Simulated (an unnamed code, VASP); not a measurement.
# Mo: VASP beside the unnamed code

Aim: how closely do two programs agree when they are given the same cell, functional and k mesh? The cell is taken from a series of runs on this material, whose earlier steps may have relaxed, scaled, displaced or heated it; both programs get it as it stands.

Method: plane waves, with VASP 6.6.1 beside it; r2SCAN, in the unnamed code.

## 1. The structure

Symmetry: Im-3m, No. 229, cubic system. The conventional cell has a = 3.151 Å, b = 3.151 Å, c = 3.151 Å, α = 90.00°, β = 90.00°, γ = 90.00°. Nearest to Mo lie 8 Mo at 2.73 Å.

## 2. The unnamed code: elastic constants, r2SCAN

The unnamed code runs on its default PAW (the set named soft_2) files.

Elastic constants are differences of stresses under small strains, so they test the stress and the mesh.

Contents of input.yaml:

```yaml
crystal:
  lattice:
    - [-1.5755786536, 1.5755786536, 1.5755786536]
    - [1.5755786536, -1.5755786536, 1.5755786536]
    - [1.5755786536, 1.5755786536, -1.5755786536]
  atoms:
    - { symbol: Mo, position: [0.0, 0.0, 0.0] }
kpoints:
  mp_grid: { grid: [24, 24, 24] }
hamiltonian:
  xc: r2scan
scf:
  occupations: { method: fermi_dirac, width: 0.15 }
output:
  forces: true
  stress: true
  eigenvalues: true
elastic:
  mode: relaxed_ion
  amplitude: 0.01
```

Run with:

```sh
> dft run input.yaml --threads 8 --pin off --max-ram 14336MiB --backend cpu --events-out ev --progress --plain --runs-dir out
```

Numbers of over 12 decimals in the logs are rounded to 6 here.

The log of the run:

```text
Engine: dft, aarch64-unknown-linux-gnu
Pseudopotentials: kind: paw
Pseudopotential: Mo, paw, valence charge 14, recommended cutoff 500 eV (meta_gga), Mo.paw
Functional definition: r2SCAN
  parameter k0 = 0.174
  parameter k1 = 0.065
  parameter a1 = 4.9479
  exchange = r2scan_x(k0 = k0, k1 = k1, a1 = a1)
  correlation = r2scan_c
Crystal: 1 atoms, lattice volume = 15.645 Å³
Basis set: ecut = 500 eV, 381 PW (Γ), exchange–correlation on 96×96×96 points (64 copies of the dense FFT grid, shifted against one another)
Bands: 11, of which v1, the nominal top of the filled ones, is band 7 counted from 1 (6 counted from 0)
Symmetry: 48 space group operations
Space group: Im-3m (ITA 229), of the structure as read, at distance tolerance 2.5e-5 Å
k-points: 413 of 13824
Non-local potential: Mo, projectors of the file, l = 0: 3, l = 1: 2, l = 2: 2, l = 3: 1
PAW form: soft (Blöchl's): semilocal exchange-correlation on the pseudo side does not see the compensation charge
PAW frozen core: Mo, regenerated for the run's functional (the file was generated under x = pbe(κ = 0.804, μ = 0.219515), c = pbe(β = 0.066725))
PAW one-centre angular grid: Mo, 590 points (default); XC on 160 Gauss nodes
Initial density: superposition of atomic densities (neutral atoms: chi_scale 0, normalization atom), corrected by the library's trained network
Initial wavefunctions: pseudopotential atomic-orbital guess
Functional: x = r2scan, c = r2scan; τ floored in thin density (d = 2e-4 eV/Å³)
SCF iter   1: F=—  HF=-4967.618938 eV  |F-HF|=—  |Δ(HF+E_count)|=         —  Δρ=9.37e-3  dr2=1.06e-2  dr2_τ=1.98e-2  ethr=1.77e-3  ⟨swp⟩=5.0  Hψ=27509  notcnv=0
preconditioner: auto → none  [metal: Δε(μ)=0.018 eV  Ē_g=8.780 eV  σ=0.150 eV  W_gap=0.03  n_scr=0 (ndim 8)  ℏωp=23.0 eV  f_vac=0.000  D(μ)=0.59/eV (n_scr^D=0)]
SCF iter   2: F=—  HF=-4967.618496 eV  |F-HF|=—  |Δ(HF+E_count)|=   4.41e-4  Δρ=3.09e-3  dr2=2.76e-4  dr2_τ=4.36e-4  ethr=7.55e-5  ⟨swp⟩=2.5  Hψ=10775  notcnv=0
SCF iter   3: F=—  HF=-4967.618733 eV  |F-HF|=—  |Δ(HF+E_count)|=   2.36e-4  Δρ=1.40e-3  dr2=5.58e-5  dr2_τ=1.43e-5  ethr=1.97e-6  ⟨swp⟩=1.1  Hψ=4671  notcnv=0
SCF iter   4: F=—  HF=-4967.618796 eV  |F-HF|=—  |Δ(HF+E_count)|=   6.29e-5  Δρ=5.75e-5  dr2=1.97e-7  dr2_τ=4.41e-8  ethr=3.98e-7  ⟨swp⟩=3.0  Hψ=7650  notcnv=0
SCF iter   5: F=—  HF=-4967.618796 eV  |F-HF|=—  |Δ(HF+E_count)|=   5.58e-7  Δρ=8.21e-6  dr2=6.96e-9  dr2_τ=2.53e-9  ethr=1.41e-9  ⟨swp⟩=2.1  Hψ=7181  notcnv=0
SCF iter   6: F=—  HF=-4967.618796 eV  |F-HF|=—  |Δ(HF+E_count)|=  1.36e-10  Δρ=1.08e-6  dr2=1.08e-10  dr2_τ=8.13e-12  ethr=4.97e-11  ⟨swp⟩=2.1  Hψ=7101  notcnv=0
SCF iter   7: F=—  HF=-4967.618796 eV  |F-HF|=—  |Δ(HF+E_count)|=  2.73e-12  Δρ=4.31e-8  dr2=1.00e-13  dr2_τ=2.36e-13  ethr=7.68e-13 (applied; sched 1.00e-12)  ⟨swp⟩=2.0  Hψ=7603  notcnv=0
SCF iter   8: F=-4967.618796 eV  HF=-4967.618796 eV  |F-HF|=1.82e-12  |Δ(HF+E_count)|=  9.09e-13  Δρ=5.25e-9  dr2=1.56e-15  dr2_τ=1.84e-15  ethr=1.00e-12  ⟨swp⟩=4.0  Hψ=14073  notcnv=0
SCF 1 converged in 8 iterations: F = -4967.618796 eV  dr2 = 1.56e-15
  greatest PAW one-centre occupation: 0.997 electrons in one spin orbital (limit 2), on the Mo atom at site 0 (counted from 0), in its partial waves of l = 0
Initial density: handed on by an earlier stage of this run
Initial wavefunctions: those handed on with the density
iter 1 solved again at ethr=1.00e-12 eV; its pass at ethr=3.10e-3 eV (dr2=1.60e-15 eV) is discarded
SCF iter   1: F=—  HF=-4967.618796 eV  |F-HF|=—  |Δ(HF+E_count)|=         —  Δρ=5.27e-9  dr2=1.57e-15  dr2_τ=1.86e-15  ethr=1.00e-12  ⟨swp⟩=1.9  Hψ=30244  notcnv=0
preconditioner: auto → none  [metal: Δε(μ)=0.015 eV  Ē_g=8.758 eV  σ=0.150 eV  W_gap=0.02  n_scr=0 (ndim 8)  ℏωp=23.0 eV  f_vac=0.000  D(μ)=0.59/eV (n_scr^D=0)]
[...]
SCF 2 converged in 2 iterations: F = -4967.618796 eV  dr2 = 3.94e-16
Crystal: 1 atoms, lattice volume = 15.332 Å³
Symmetry: 16 space group operations
k-points: 1063 of 13824
[...]
preconditioner: auto → none  [metal: Δε(μ)=0.005 eV  Ē_g=8.947 eV  σ=0.150 eV  W_gap=0.01  n_scr=0 (ndim 8)  ℏωp=23.2 eV  f_vac=0.000  D(μ)=0.59/eV (n_scr^D=0)]
[...]
preconditioner: auto → none  [metal: Δε(μ)=0.003 eV  Ē_g=8.760 eV  σ=0.150 eV  W_gap=0.00  n_scr=0 (ndim 8)  ℏωp=23.0 eV  f_vac=0.000  D(μ)=0.59/eV (n_scr^D=0)]
[...]
SCF 7 converged in 9 iterations: F = -4967.616764 eV  dr2 = 1.86e-14
[...]
preconditioner: auto → none  [metal: Δε(μ)=0.004 eV  Ē_g=8.760 eV  σ=0.150 eV  W_gap=0.01  n_scr=0 (ndim 8)  ℏωp=23.0 eV  f_vac=0.000  D(μ)=0.59/eV (n_scr^D=0)]
[...]
SCF iter   7: F=—  HF=-4967.616764 eV  |F-HF|=—  |Δ(HF+E_count)|=  1.27e-11  Δρ=1.44e-7  dr2=1.34e-12  dr2_τ=7.54e-14  ethr=7.73e-14 (applied; sched 1.00e-12)  ⟨swp⟩=2.7  Hψ=33608  notcnv=0
SCF iter   8: F=-4967.616764 eV  HF=-4967.616764 eV  |F-HF|=0.00e0  |Δ(HF+E_count)|=    0.00e0  Δρ=3.76e-8  dr2=9.08e-14  dr2_τ=4.76e-15  ethr=1.00e-12  ⟨swp⟩=3.0  Hψ=86329  notcnv=0
SCF 8 converged in 8 iterations: F = -4967.616764 eV  dr2 = 9.08e-14
SCF iter   1: F=—  HF=-4967.618288 eV  |F-HF|=—  |Δ(HF+E_count)|=         —  Δρ=1.39e-5  dr2=5.74e-10  dr2_τ=3.56e-11  ethr=1.00e-12  ⟨swp⟩=8.6  Hψ=183964  notcnv=0
preconditioner: auto → none  [metal: Δε(μ)=0.003 eV  Ē_g=8.759 eV  σ=0.150 eV  W_gap=0.01  n_scr=0 (ndim 8)  ℏωp=23.0 eV  f_vac=0.000  D(μ)=0.59/eV (n_scr^D=0)]
SCF iter   2: F=—  HF=-4967.618288 eV  |F-HF|=—  |Δ(HF+E_count)|=   7.09e-8  Δρ=6.97e-6  dr2=1.48e-10  dr2_τ=2.05e-9  ethr=1.00e-12  ⟨swp⟩=2.0  Hψ=48671  notcnv=0
SCF iter   3: F=—  HF=-4967.618288 eV  |F-HF|=—  |Δ(HF+E_count)|=   2.46e-8  Δρ=1.21e-7  dr2=1.41e-12  dr2_τ=5.79e-13  ethr=1.00e-12  ⟨swp⟩=2.9  Hψ=34219  notcnv=0
SCF iter   4: F=-4967.618288 eV  HF=-4967.618288 eV  |F-HF|=9.09e-13  |Δ(HF+E_count)|=  2.73e-12  Δρ=4.00e-8  dr2=8.01e-14  dr2_τ=2.07e-14  ethr=1.00e-12  ⟨swp⟩=4.8  Hψ=74987  notcnv=0
SCF 9 converged in 4 iterations: F = -4967.618288 eV  dr2 = 8.01e-14
SCF iter   1: F=—  HF=-4967.618288 eV  |F-HF|=—  |Δ(HF+E_count)|=         —  Δρ=1.39e-5  dr2=5.74e-10  dr2_τ=3.56e-11  ethr=1.00e-12  ⟨swp⟩=9.0  Hψ=187943  notcnv=0
SCF iter   2: F=—  HF=-4967.618288 eV  |F-HF|=—  |Δ(HF+E_count)|=   7.09e-8  Δρ=6.97e-6  dr2=1.48e-10  dr2_τ=2.05e-9  ethr=1.00e-12  ⟨swp⟩=2.0  Hψ=48723  notcnv=0
SCF iter   3: F=—  HF=-4967.618288 eV  |F-HF|=—  |Δ(HF+E_count)|=   2.46e-8  Δρ=1.20e-7  dr2=1.39e-12  dr2_τ=5.76e-13  ethr=1.00e-12  ⟨swp⟩=2.9  Hψ=34227  notcnv=0
SCF iter   4: F=-4967.618288 eV  HF=-4967.618288 eV  |F-HF|=9.09e-13  |Δ(HF+E_count)|=  9.09e-13  Δρ=3.98e-8  dr2=7.96e-14  dr2_τ=2.03e-14  ethr=1.00e-12  ⟨swp⟩=4.8  Hψ=74937  notcnv=0
SCF 10 converged in 4 iterations: F = -4967.618288 eV  dr2 = 7.96e-14
SCF converged after 2 iterations
Free energy (F): -4967.618796 eV
Harris-Foulkes:  -4967.618796 eV  (|F-HF|=0.00e0)
Internal energy: -4967.574088 eV  (E = F + TS)
E sigma→0 (E₀):  -4967.596442 eV
Entropy (-TS):   -0.044708 eV (-44.708 meV/atom)
Fermi energy:    21.037830 eV
--- Per-component energies (eV) ---
  E_band       = -67.817807
  E_kinetic    = 439.902510
  E_local      = -781.869847  (includes V_loc(G=0)·N_el)
  E_nonlocal   = 142.186581
  E_hartree    = 257.877622
  E_xc         = -178.559461
  E_vxc        = -256.355678  (∫ρ·V_xc dr)
  E_paw        = -3217.152611  (= ΣΔE_a)
  E_vpaw       = -144.425002  (= ΣTr[D̂ρ^β])
  E_aug_tail   = 0.000003  (compensation charges beyond the density's cutoff)
  E_vtau       = 16.988382  (kinetic-family band-sum trace: ∫τ·v_τ [+ j·A + Jᵃ·Aᵃ] dr)
  E_ewald      = -1629.737682
  E_core_change = -0.221204  (= ΣΔE_core)
  E_smearing   = -0.044708  (= −TS)
  E_closure    = 0.000000  (closes the sum)
  Σ components = -4967.618796   (vs F -4967.618796, Δ=0.00e0)
--- Forces (eV/Å), atoms counted from 1 ---
  atom   1  Mo    -0.00000000     0.00000000     0.00000000
  max |Σ_I F_I| component: 2.14e-31 eV/Å
--- Stress (GPa, compression-positive) ---
        0.009877       0.000000       0.000000
       -0.000000       0.009877       0.000000
       -0.000000       0.000000       0.009877
  P = ⅓ Tr σ = 0.0099 GPa (0.099 kbar)
--- Band table (eV; the first three rows and the last of 413) ---
  k-point 0: bands = [... 3 lower, -14.6749, 13.3901, 19.6136, 19.6136, 19.6136, 22.9378, 22.9378, 36.3471]
  k-point 1: bands = [... 3 lower, -14.6751, 13.4714, 19.5671, 19.6062, 19.6890, 22.8658, 22.9382, 36.4084]
  k-point 2: bands = [... 3 lower, -14.6757, 13.7089, 19.4336, 19.5779, 19.9133, 22.6829, 22.9414, 36.5726]
  k-point 412: bands = [... 3 lower, -15.6994, 15.4054, 15.4054, 25.1582, 25.1582, 25.1582, 30.4911, 30.4911]
--- Elastic constants: 2 strain directions × 4 members + reference (group order 48) ---
  dense FFT box of the reference and of every strained cell: 24×24×24
  strains applied: 11, 23; error gains: componentwise 1.00 (the most a stress slope's error grows in a printed constant), spectral 1.73 (1 for all six strains in a standard setting)
  C = ∂σ_k/∂η_j (tension-positive GPa; Voigt order 11 22 33 23 13 12):
       487.865    163.059    163.059      0.000      0.000      0.000
       163.059    487.865    163.059     -0.000      0.000      0.000
       163.059    163.059    487.865     -0.000      0.000      0.000
        -0.000      0.000     -0.000    103.994     -0.000      0.000
         0.000      0.000      0.000      0.000    103.994     -0.000
        -0.000      0.000     -0.000     -0.000     -0.000    103.994
  reference stress σ⁰ (GPa):     -0.010     -0.010     -0.010      0.000     -0.000      0.000
  C* (energy form; C + prestress term) asymmetry max|C*_kj − C*_jk| = 1.137e-13 GPa — a small one proves nothing (zero by symmetry where the batch's group is 432, −43m or m−3m); a large one is finite-difference/SCF noise where every solve meets its electron count
  moduli (Voigt/Reuss/Hill, GPa): K = 271.33/271.33/271.33   G = 127.36/121.47/124.41   E = 323.76   ν = 0.301
  mechanically stable: yes (min eigenvalue of sym C = 103.99 GPa)
  strain η (Voigt 11):  stress-route row diagonal C_11 = 487.86 GPa, energy-path curvature d²(F+E_count+ΔE)/dδ²/Ω₀ = 487.86 GPa
    cells at ±δ against ±2δ: C31 163.23 and 163.73 GPa, apart by 0.10 % of the column's largest entry
         δ    σ_11 (GPa)             F (eV)   n_scf  n_hpsi   n_pw
    -2.000e-2     -10.4017       -4967.6088374      10  290446    406   relax 0 steps, max|allowed force component| 0.00e0 eV/Å
    -1.000e-2      -5.0462       -4967.6163530       6  253157    410   relax 0 steps, max|allowed force component| 0.00e0 eV/Å
     1.000e-2       4.7134       -4967.6164742       6  240715    420   relax 0 steps, max|allowed force component| 0.00e0 eV/Å
     2.000e-2       9.1310       -4967.6096908       8  246415    422   relax 0 steps, max|allowed force component| 0.00e0 eV/Å
  strain η (Voigt 23):  stress-route row diagonal C_44 = 103.99 GPa, energy-path curvature d²(F+E_count+ΔE)/dδ²/Ω₀ = 103.99 GPa
    cells at ±δ against ±2δ: C44 104.04 and 104.18 GPa, apart by 0.14 % of the column's largest entry
         δ    σ_23 (GPa)             F (eV)   n_scf  n_hpsi   n_pw
    -2.000e-2      -2.0837       -4967.6167635       9  486591    413   relax 0 steps, max|allowed force component| 0.00e0 eV/Å
    -1.000e-2      -1.0404       -4967.6182883       4  369608    416   relax 0 steps, max|allowed force component| 0.00e0 eV/Å
     1.000e-2       1.0404       -4967.6182883       4  365551    416   relax 0 steps, max|allowed force component| 0.00e0 eV/Å
     2.000e-2       2.0837       -4967.6167635       8  468758    413   relax 0 steps, max|allowed force component| 0.00e0 eV/Å
```

Elapsed: 73 s, on 8 threads of Arm Neoverse N1, shared host; peak memory 0.79 GiB.

The column dr2 measures how far the density is from self-consistency, as an energy; F and HF (Harris–Foulkes) agree once it is small.

(Continued in part 2 of 2.)

[Lines on the potential files, build, host, timing and source positions are cut from VASP's logs without a mark.]

[Logs are printed without paths, hosts, clocks, repeated set-up lines and the standing remarks that a program may print on its own settings, such as how far it seeks lower states.]

[Hosts, paths, dates, database ids (printed as entryN), source tags and the programs' standing remarks are cut or masked in the printed files.]

[VASP runs that did not converge can be left out without a line of their own.]
